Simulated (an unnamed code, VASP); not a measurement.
**PbBrF: VASP beside the unnamed code**

```
Pb Br F
1.0
     5.91141    0.00000    0.00000
    -2.95571    8.14520    0.00000
     0.00000    0.00000   18.09534
Pb Br F
4 4 4
Direct
  0.70684 0.91367 0.13194
  0.36758 0.23516 0.10169
  0.26363 0.02726 0.29215
  0.93419 0.36838 0.22956
  0.93488 0.36975 0.07809
  0.12228 0.74456 0.20960
  0.49355 0.48711 0.22306
  0.74459 0.98917 0.33721
  0.50000 0.00000 0.05526
  0.00000 0.00000 0.05526
  0.07852 0.13120 0.19649
  0.55268 0.13120 0.19649
```

Alike in both runs: functional LDA; k mesh 2 × 2 × 1; occupations fermi-dirac, width 0.05 eV; no spin polarisation.

The unnamed code relaxed the structure, and its values are those at the end. VASP's run is a single point on that final structure, the one shown.

```csv
,VASP,unnamed code
version,VASP 6.6.1,unnamed code
potentials or method,"VASP PAW LDA potentials, release 64 (Pb_d, Br, F)","scalar-relativistic, plane waves, PAW"
plane-wave cutoff (eV),520,420
valence electrons in the cell,112,112
```

The unnamed code gave:

| Property | Result |
| --- | --- |
| rms of the force components (eV/Å) | 0.300 |

Question: Estimate VASP's values.

Answer: rms of the force components (eV/Å): 0.305.

Caveats: the k mesh is coarse (spacing up to 0.57 Å⁻¹), so the values aren't converged.

How long it took:

- unnamed code: 36 s of wall time on 2 threads of an Arm Neoverse V1, started by `dft run input.yaml --threads 2 --pin off --max-ram 5120MiB --backend cpu --events-out ev --progress --plain --runs-dir out`.

Each run was timed once on a host shared with other jobs, which can slow it. The unnamed code's time covers its whole relaxation, of 9 steps. The unnamed code was a development build.
